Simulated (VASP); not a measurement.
# A VASP study of EuNi2As2 (AM05 + U): structure first, properties next, part 2 of 14

What structure does EuNi2As2 take at this level, and what are its properties? The start is a computed cell from the Materials Project.

VASP 6.6.1, plane waves and PAW; the level of theory is named at each step.

So far: The starting structure; Magnetic order: ferromagnetic.

## (2) Magnetic order: ferromagnetic (continued)

Level of this step: AM05, DFT+U (Eu f 7 eV, Ni d 3 eV), spin-polarised from a ferromagnetic start; plane waves and PAW (Eu, Ni, As) (VASP).

From OUTCAR (step 2):

```text
ion  position               nearest neighbor table
   1  0.000  0.000  0.000-   4 3.20   4 3.20   5 3.20   4 3.20   5 3.20   4 3.20   5 3.20   5 3.20
                             2 3.25   2 3.25   3 3.25   2 3.25   3 3.25   3 3.25   3 3.25   2 3.25
   2  0.750  0.750  0.500-   5 2.35   4 2.35   4 2.35   5 2.35   3 2.89   3 2.89   3 2.89   3 2.89
                             1 3.25   1 3.25   1 3.25   1 3.25
   3  0.250  0.250  0.500-   4 2.35   5 2.35   5 2.35   4 2.35   2 2.89   2 2.89   2 2.89   2 2.89
                             1 3.25   1 3.25   1 3.25   1 3.25
   4  0.635  0.365  0.729-   3 2.35   2 2.35   3 2.35   2 2.35   5 2.74   1 3.20   1 3.20   1 3.20
                             1 3.20
   5  0.365  0.635  0.271-   3 2.35   2 2.35   3 2.35   2 2.35   4 2.74   1 3.20   1 3.20   1 3.20
                             1 3.20

  LATTYP: Found a body centered tetragonal cell.
 ALAT       =     4.0874383808
 C/A-ratio  =     2.4775368022

 Subroutine GETGRP returns: Found 16 space group operations
 (whereof 16 operations were pure point group operations)

The static configuration has the point symmetry D_4h.

 Found     30 irreducible k-points:

   k-points           NKPTS =     30   k-points in BZ     NKDIM =     30   number of bands    NBANDS=     38

   dimension x,y,z NGX =    28 NGY =   28 NGZ =   40
   dimension x,y,z NGXF=    56 NGYF=   56 NGZF=   80

   ENCUT  =  450.0 eV  33.07 Ry    5.75 a.u.   7.07  7.07 10.08*2*pi/ulx,y,z

   NELECT =      47.0000    total number of electrons

 k-points in reciprocal lattice and weights: Automatic mesh
   0.00000000  0.00000000  0.00000000       0.005
   0.16666667  0.00000000 -0.00000000       0.037
   0.33333333  0.00000000 -0.00000000       0.037
   0.50000000  0.00000000 -0.00000000       0.019
   0.16666667  0.16666667  0.00000000       0.019
   0.33333333  0.16666667  0.00000000       0.074
   0.50000000  0.16666667  0.00000000       0.074
  -0.33333333  0.16666667  0.00000000       0.074
  -0.16666667  0.16666667  0.00000000       0.037
[...]
-0.16666667  0.16666667  0.33333333       0.019
   0.00000000  0.00000000  0.50000000       0.005

atom =   1  type =  1  l = 3

 onsite density matrix

spin component  1

  0.9707 -0.0000  0.0043 -0.0000 -0.0000 -0.0000 -0.0000
 -0.0000  0.9583  0.0000  0.0000  0.0000  0.0000  0.0000
  0.0043  0.0000  0.9731 -0.0000  0.0000  0.0000  0.0000
 -0.0000  0.0000 -0.0000  0.9733  0.0000  0.0000  0.0000
 -0.0000  0.0000  0.0000  0.0000  0.9731 -0.0000 -0.0043
 -0.0000  0.0000  0.0000  0.0000 -0.0000  0.9709 -0.0000
 -0.0000  0.0000  0.0000  0.0000 -0.0043 -0.0000  0.9707

spin component  2

  0.0011  0.0000 -0.0002 -0.0000  0.0000  0.0000  0.0000
  0.0000  0.0019  0.0000 -0.0000 -0.0000  0.0000 -0.0000
 -0.0002  0.0000  0.0012  0.0000  0.0000 -0.0000 -0.0000
 -0.0000 -0.0000  0.0000  0.0014  0.0000 -0.0000 -0.0000
  0.0000 -0.0000  0.0000  0.0000  0.0012 -0.0000  0.0002
  0.0000  0.0000 -0.0000 -0.0000 -0.0000  0.0014 -0.0000
  0.0000 -0.0000 -0.0000 -0.0000  0.0002 -0.0000  0.0011

 occupancies and eigenvectors

  o =  0.0009  v =  0.0000  0.0000  0.0000  0.0000  0.0000  0.0000  0.0000 -0.0012 -0.0000 -0.0008  0.0000  0.5554  0.0000 -0.8316      0.0000  0.0000  0.0000  0.0000  0.0000  0.0000  0.0000  0.0000  0.0000  0.0000  0.0000  0.0000  0.0000  0.0000
  o =  0.0009  v =  0.0000  0.0000  0.0000  0.0000  0.0000  0.0000  0.0000  0.8316 -0.0000  0.5554 -0.0000  0.0008  0.0000 -0.0012      0.0000  0.0000  0.0000  0.0000  0.0000  0.0000  0.0000  0.0000  0.0000  0.0000  0.0000  0.0000  0.0000  0.0000
  o =  0.0014  v =  0.0000  0.0000  0.0000  0.0000  0.0000  0.0000  0.0000 -0.0003 -0.0000  0.0005  0.0000  0.8316  0.0000  0.5554      0.0000  0.0000  0.0000  0.0000  0.0000  0.0000  0.0000  0.0000  0.0000  0.0000  0.0000  0.0000  0.0000  0.0000
  o =  0.0014  v =  0.0000  0.0000  0.0000  0.0000  0.0000  0.0000  0.0000 -0.5554 -0.0000  0.8316 -0.0000 -0.0005  0.0000 -0.0003      0.0000  0.0000  0.0000  0.0000  0.0000  0.0000  0.0000  0.0000  0.0000  0.0000  0.0000  0.0000  0.0000  0.0000
  o =  0.0014  v =  0.0000  0.0000  0.0000  0.0000  0.0000  0.0000  0.0000  0.0000 -0.0000 -0.0000  0.0000 -0.0000  1.0000 -0.0000      0.0000  0.0000  0.0000  0.0000  0.0000  0.0000  0.0000  0.0000  0.0000  0.0000  0.0000  0.0000  0.0000  0.0000
  o =  0.0014  v =  0.0000  0.0000  0.0000  0.0000  0.0000  0.0000  0.0000 -0.0000  0.0000  0.0000  1.0000 -0.0000 -0.0000 -0.0000      0.0000  0.0000  0.0000  0.0000  0.0000  0.0000  0.0000  0.0000  0.0000  0.0000  0.0000  0.0000  0.0000  0.0000
  o =  0.0019  v =  0.0000  0.0000  0.0000  0.0000  0.0000  0.0000  0.0000  0.0000 -1.0000 -0.0000  0.0000 -0.0000 -0.0000  0.0000      0.0000  0.0000  0.0000  0.0000  0.0000  0.0000  0.0000  0.0000  0.0000  0.0000  0.0000  0.0000  0.0000  0.0000
  o =  0.9583  v = -0.0000 -1.0000  0.0000 -0.0000  0.0000  0.0000  0.0000  0.0000  0.0000  0.0000  0.0000  0.0000  0.0000  0.0000      0.0000  0.0000  0.0000  0.0000  0.0000  0.0000  0.0000  0.0000  0.0000  0.0000  0.0000  0.0000  0.0000  0.0000
  o =  0.9674  v =  0.0019 -0.0000 -0.0014  0.0000 -0.6031 -0.0000 -0.7976  0.0000  0.0000  0.0000  0.0000  0.0000  0.0000  0.0000      0.0000  0.0000  0.0000  0.0000  0.0000  0.0000  0.0000  0.0000  0.0000  0.0000  0.0000  0.0000  0.0000  0.0000
  o =  0.9674  v =  0.7976 -0.0000 -0.6031 -0.0000  0.0014  0.0000  0.0019  0.0000  0.0000  0.0000  0.0000  0.0000  0.0000  0.0000      0.0000  0.0000  0.0000  0.0000  0.0000  0.0000  0.0000  0.0000  0.0000  0.0000  0.0000  0.0000  0.0000  0.0000
  o =  0.9709  v = -0.0000  0.0000  0.0000 -0.0000 -0.0000  1.0000 -0.0000  0.0000  0.0000  0.0000  0.0000  0.0000  0.0000  0.0000      0.0000  0.0000  0.0000  0.0000  0.0000  0.0000  0.0000  0.0000  0.0000  0.0000  0.0000  0.0000  0.0000  0.0000
  o =  0.9733  v =  0.0000 -0.0000  0.0000  1.0000  0.0000  0.0000 -0.0000  0.0000  0.0000  0.0000  0.0000  0.0000  0.0000  0.0000      0.0000  0.0000  0.0000  0.0000  0.0000  0.0000  0.0000  0.0000  0.0000  0.0000  0.0000  0.0000  0.0000  0.0000
  o =  0.9764  v =  0.0078  0.0000  0.0103  0.0000 -0.7976 -0.0000  0.6031  0.0000  0.0000  0.0000  0.0000  0.0000  0.0000  0.0000      0.0000  0.0000  0.0000  0.0000  0.0000  0.0000  0.0000  0.0000  0.0000  0.0000  0.0000  0.0000  0.0000  0.0000
  o =  0.9764  v =  0.6031  0.0000  0.7976 -0.0000  0.0103  0.0000 -0.0078  0.0000  0.0000  0.0000  0.0000  0.0000  0.0000  0.0000      0.0000  0.0000  0.0000  0.0000  0.0000  0.0000  0.0000  0.0000  0.0000  0.0000  0.0000  0.0000  0.0000  0.0000

atom =   2  type =  2  l = 2

 onsite density matrix

spin component  1

  0.9020  0.0000  0.0000 -0.0000 -0.0000
  0.0000  0.8556  0.0000  0.0000 -0.0000
[...]
o =  0.9023  v =  0.0000  0.0000  0.0000  0.0000  0.0000  1.0000  0.0000  0.0000  0.0000  0.0000      0.0000  0.0000  0.0000  0.0000  0.0000  0.0000  0.0000  0.0000  0.0000  0.0000

atom =   3  type =  2  l = 2

 onsite density matrix

spin component  1

  0.9020  0.0000  0.0000 -0.0000  0.0000
  0.0000  0.8556 -0.0000  0.0000  0.0000
  0.0000 -0.0000  0.8742 -0.0000 -0.0000
 -0.0000  0.0000 -0.0000  0.8556 -0.0000
  0.0000  0.0000 -0.0000 -0.0000  0.8386

spin component  2

  0.9023  0.0000  0.0000 -0.0000  0.0000
  0.0000  0.8569 -0.0000 -0.0000  0.0000
  0.0000 -0.0000  0.8746 -0.0000 -0.0000
 -0.0000 -0.0000 -0.0000  0.8569 -0.0000
  0.0000  0.0000 -0.0000 -0.0000  0.8446

 occupancies and eigenvectors

  o =  0.8386  v =  0.0000  0.0000  0.0000  0.0000  1.0000  0.0000  0.0000  0.0000  0.0000  0.0000      0.0000  0.0000  0.0000  0.0000  0.0000  0.0000  0.0000  0.0000  0.0000  0.0000
  o =  0.8446  v =  0.0000  0.0000  0.0000  0.0000  0.0000  0.0000 -0.0000  0.0000 -0.0000  1.0000      0.0000  0.0000  0.0000  0.0000  0.0000  0.0000  0.0000  0.0000  0.0000  0.0000
  o =  0.8556  v =  0.0000 -0.6431 -0.0000  0.7658  0.0000  0.0000  0.0000  0.0000  0.0000  0.0000      0.0000  0.0000  0.0000  0.0000  0.0000  0.0000  0.0000  0.0000  0.0000  0.0000
  o =  0.8556  v =  0.0000 -0.7658  0.0000 -0.6431  0.0000  0.0000  0.0000  0.0000  0.0000  0.0000      0.0000  0.0000  0.0000  0.0000  0.0000  0.0000  0.0000  0.0000  0.0000  0.0000
  o =  0.8569  v =  0.0000  0.0000  0.0000  0.0000  0.0000  0.0000 -0.7191 -0.0000  0.6949 -0.0000      0.0000  0.0000  0.0000  0.0000  0.0000  0.0000  0.0000  0.0000  0.0000  0.0000
  o =  0.8569  v =  0.0000  0.0000  0.0000  0.0000  0.0000  0.0000 -0.6949  0.0000 -0.7191 -0.0000      0.0000  0.0000  0.0000  0.0000  0.0000  0.0000  0.0000  0.0000  0.0000  0.0000
  o =  0.8742  v =  0.0000 -0.0000  1.0000  0.0000 -0.0000  0.0000  0.0000  0.0000  0.0000  0.0000      0.0000  0.0000  0.0000  0.0000  0.0000  0.0000  0.0000  0.0000  0.0000  0.0000
  o =  0.8746  v =  0.0000  0.0000  0.0000  0.0000  0.0000  0.0000  0.0000  1.0000  0.0000 -0.0000      0.0000  0.0000  0.0000  0.0000  0.0000  0.0000  0.0000  0.0000  0.0000  0.0000
  o =  0.9020  v =  1.0000  0.0000  0.0000  0.0000  0.0000  0.0000  0.0000  0.0000  0.0000  0.0000      0.0000  0.0000  0.0000  0.0000  0.0000  0.0000  0.0000  0.0000  0.0000  0.0000
  o =  0.9023  v =  0.0000  0.0000  0.0000  0.0000  0.0000  1.0000  0.0000  0.0000  0.0000  0.0000      0.0000  0.0000  0.0000  0.0000  0.0000  0.0000  0.0000  0.0000  0.0000  0.0000

 average (electrostatic) potential at core
       1 -33.9829       2 -83.7804       3 -83.7804       4 -48.2889       5 -48.2889

 E-fermi :   6.1972

 spin component 1
 k-point     1 :       0.0000    0.0000    0.0000
  band No.  band energies     occupation
    ...
     22       5.0020      1.00000
     23       5.0020      1.00000
     24       5.0367      1.00000
     25       5.0818      1.00000
     26       5.0834      1.00000
     27       6.3910     -0.02165
     28       7.4188     -0.00000
     29       7.4188     -0.00000
     30       9.1063     -0.00000
     31       9.5636     -0.00000
    ...

 k-point     2 :       0.1667    0.0000   -0.0000
  band No.  band energies     occupation
    ...
     23       5.0421      1.00000
     24       5.0441      1.00000
     25       5.0565      1.00000
     26       5.4731      1.00000
     27       5.9447      1.03525
     28       7.0291     -0.00000
     29       7.7851     -0.00000
     30       9.1115     -0.00000
     31      10.3025      0.00000
     32      10.7491      0.00000
    ...

 k-point     3 :       0.3333    0.0000   -0.0000
  band No.  band energies     occupation
    ...
     23       4.9975      1.00000
     24       5.0577      1.00000
     25       5.1477      1.00000
     26       5.8973      1.02767
     27       5.9345      1.03439
     28       6.9003     -0.00000
     29       8.2710     -0.00000
     30       8.9781     -0.00000
     31       9.4184     -0.00000
     32      10.4162      0.00000
    ...

 k-point     4 :       0.5000    0.0000   -0.0000
  band No.  band energies     occupation
    ...
     22       4.9856      1.00000
     23       4.9963      1.00000
     24       5.0693      1.00000
     25       5.1252      1.00000
     26       5.8466      1.01631
     27       6.8735     -0.00001
     28       7.0217     -0.00000
     29       7.4250     -0.00000
     30       8.7490     -0.00000
     31       9.4155     -0.00000
    ...

 k-point     5 :       0.1667    0.1667    0.0000
  band No.  band energies     occupation
    ...
     23       5.0574      1.00000
     24       5.0640      1.00000
     25       5.0882      1.00000
     26       5.3471      1.00000
     27       5.7804      1.00604
     28       6.2350      0.34289
     29       8.9221     -0.00000
     30       9.3261     -0.00000
     31       9.7932     -0.00000
     32      10.7353      0.00000
    ...

 k-point     6 :       0.3333    0.1667    0.0000
  band No.  band energies     occupation
    ...
     24       5.0535      1.00000
     25       5.0948      1.00000
     26       5.5544      1.00003
     27       5.6770      1.00073
     28       6.0800      0.91350
     29       8.7328     -0.00000
     30       9.5384     -0.00000
     31       9.7303     -0.00000
     32      10.7429      0.00000
     33      10.9942      0.00000
    ...

  Total       -1.8317360     -1.8317360     -2.1416380      0.0000000     -0.0000000     -0.0000000
  in kB      -34.6920282    -34.6920282    -40.5613939      0.0000000     -0.0000000     -0.0000000
  external PRESSURE =     -36.6484835 kB  Pullay stress =       0.0000000 kB

  energy-cutoff  :      450.00
  volume of cell :       84.59
      direct lattice vectors                 reciprocal lattice vectors
     0.000000000 -4.087438381  0.000000000     0.000000000 -0.244652006  0.098748082
    -4.087438381  0.000000000  0.000000000    -0.244652006  0.000000000 -0.098748082
     2.043719190 -2.043719190 -5.063389508     0.000000000  0.000000000 -0.197496163

 POSITION                                       TOTAL-FORCE (eV/Angst)
 -----------------------------------------------------------------------------------
      0.00000      0.00000      0.00000         0.000000      0.000000     -0.000000
     -2.04372     -4.08744     -2.53169         0.000000      0.000000     -0.000000
      0.00000     -2.04372     -2.53169        -0.000000     -0.000000     -0.000000
      0.00000     -4.08744     -3.69219         0.000000     -0.000000      0.223181
     -2.04372     -2.04372     -1.37120        -0.000000      0.000000     -0.223181
 -----------------------------------------------------------------------------------
    total drift:                               -0.000000     -0.000000      0.000000

  FREE ENERGIE OF THE ION-ELECTRON SYSTEM (eV)
  ---------------------------------------------------
  free  energy   TOTEN  =       -32.1119549216 eV

  energy  without entropy=      -32.1053951479  energy(sigma->0) =      -32.10976833

 total charge
# of ion       s       p       d       f       tot
--------------------------------------------------
    1        2.023   5.733   0.330   6.791  14.878
    2        0.429   0.464   8.629   0.000   9.523
    3        0.429   0.464   8.629   0.000   9.523
    4        1.210   1.509   0.078   0.000   2.796
    5        1.210   1.509   0.078   0.000   2.796
--------------------------------------------------
tot          5.300   9.679  17.745   6.791  39.515

 magnetization (x)
# of ion       s       p       d       f       tot
--------------------------------------------------
    1       -0.009  -0.083   0.059   6.774   6.741
    2       -0.003   0.000  -0.010   0.000  -0.012
    3       -0.003   0.000  -0.010   0.000  -0.012
    4       -0.005  -0.013   0.002   0.000  -0.016
    5       -0.005  -0.013   0.002   0.000  -0.016
--------------------------------------------------
tot         -0.024  -0.110   0.044   6.774   6.684

[... 6 further parts left out ...]
```

The k-mesh is coarse for a metal. A U on the itinerant d states of such a compound is hard to justify; it moves the bands at the Fermi level and favours large moments. The PAW data sets were made with PBE, which is usual practice but a small mismatch for other functionals. At this level the cell is under a tension of 3.7 GPa, so at these settings it is away from equilibrium.

This step gave:

```yaml
scf_cycles: 19
electrons: 47
bands: 38
irreducible_k_points: 30
symmetry_operations: 16
free_energy_toten: -32.11 eV
energy_at_zero_smearing: -32.11 eV
fermi_energy: 6.197 eV
pressure: -3.665 GPa
moment_of_the_cell_from_the_last_line_of_the_log: 7.008 μB
metallic: yes
```

Spin moment in the PAW sphere by atom:

| atom | spin moment in the PAW sphere (μB) |
| --- | --- |
| Eu1 | 6.74 |
| Ni2 | -0.01 |
| Ni3 | -0.01 |
| As4 | -0.02 |
| As5 | -0.02 |

Force by atom:

| atom | x (eV/Å) | y (eV/Å) | z (eV/Å) | size |
| --- | --- | --- | --- | --- |
| Eu1 | 0.000 | 0.000 | 0.000 | 0.000 |
| Ni2 | 0.000 | 0.000 | 0.000 | 0.000 |
| Ni3 | 0.000 | 0.000 | 0.000 | 0.000 |
| As4 | 0.000 | 0.000 | 0.223 | 0.223 |
| As5 | 0.000 | 0.000 | -0.223 | 0.223 |

The run ends ferromagnetic with a largest moment of 6.74 μB, and the mesh shows no gap.

Measured cost of this study's runs, whether or not they are used above (VASP, AM05+U, spin-polarised, EuNi2As2, cutoff 450 eV), all on 8 MPI ranks of Intel Xeon Platinum 8259CL at 2.50GHz (Skylake/Cascade Lake), shared host:

| run | atoms | k-mesh | runs | wall time |
| --- | --- | --- | --- | --- |
| SCF | 5 | 6×6×6 | 2 | 82 to 87 s each |
| SCF | 10 | 6×6×6 | 1 | 7.5 min |
| SCF | 10 | 5×4×5 | 2 | 3.2 to 5.3 min each |
| SCF | 10 | 3×6×6 | 1 | 7.1 min |
| cell relaxation | 10 | 5×4×5 | 2 | 3.5 to 20 min each |
| SCF and bands | 10 | 5×4×5 | 1 | 14 min |
| SCF and DOS | 10 | 7×6×7 | 1 | 4.9 min |
| SCF and optical response | 10 | 7×6×7 | 1 | 8.6 min |
| SCF and field gradients | 10 | 5×4×5 | 1 | 2.9 min |

(Continued in part 3 of 14.)

[Lines on the potential files, build, host, timing and source positions are cut from VASP's logs without a mark.]

[Logs are printed without paths, hosts, clocks, repeated set-up lines and the standing remarks that a program may print on its own settings, such as how far it seeks lower states.]

[Hosts, paths, dates, database ids (printed as entryN), source tags and the programs' standing remarks are cut or masked in the printed files.]

[A measured line is paired with the nearest computed mode of its activity, which favours agreement.]

[In band tables of VASP the shares of atoms and orbitals are scaled to a sum of 1 inside the atoms' spheres.]
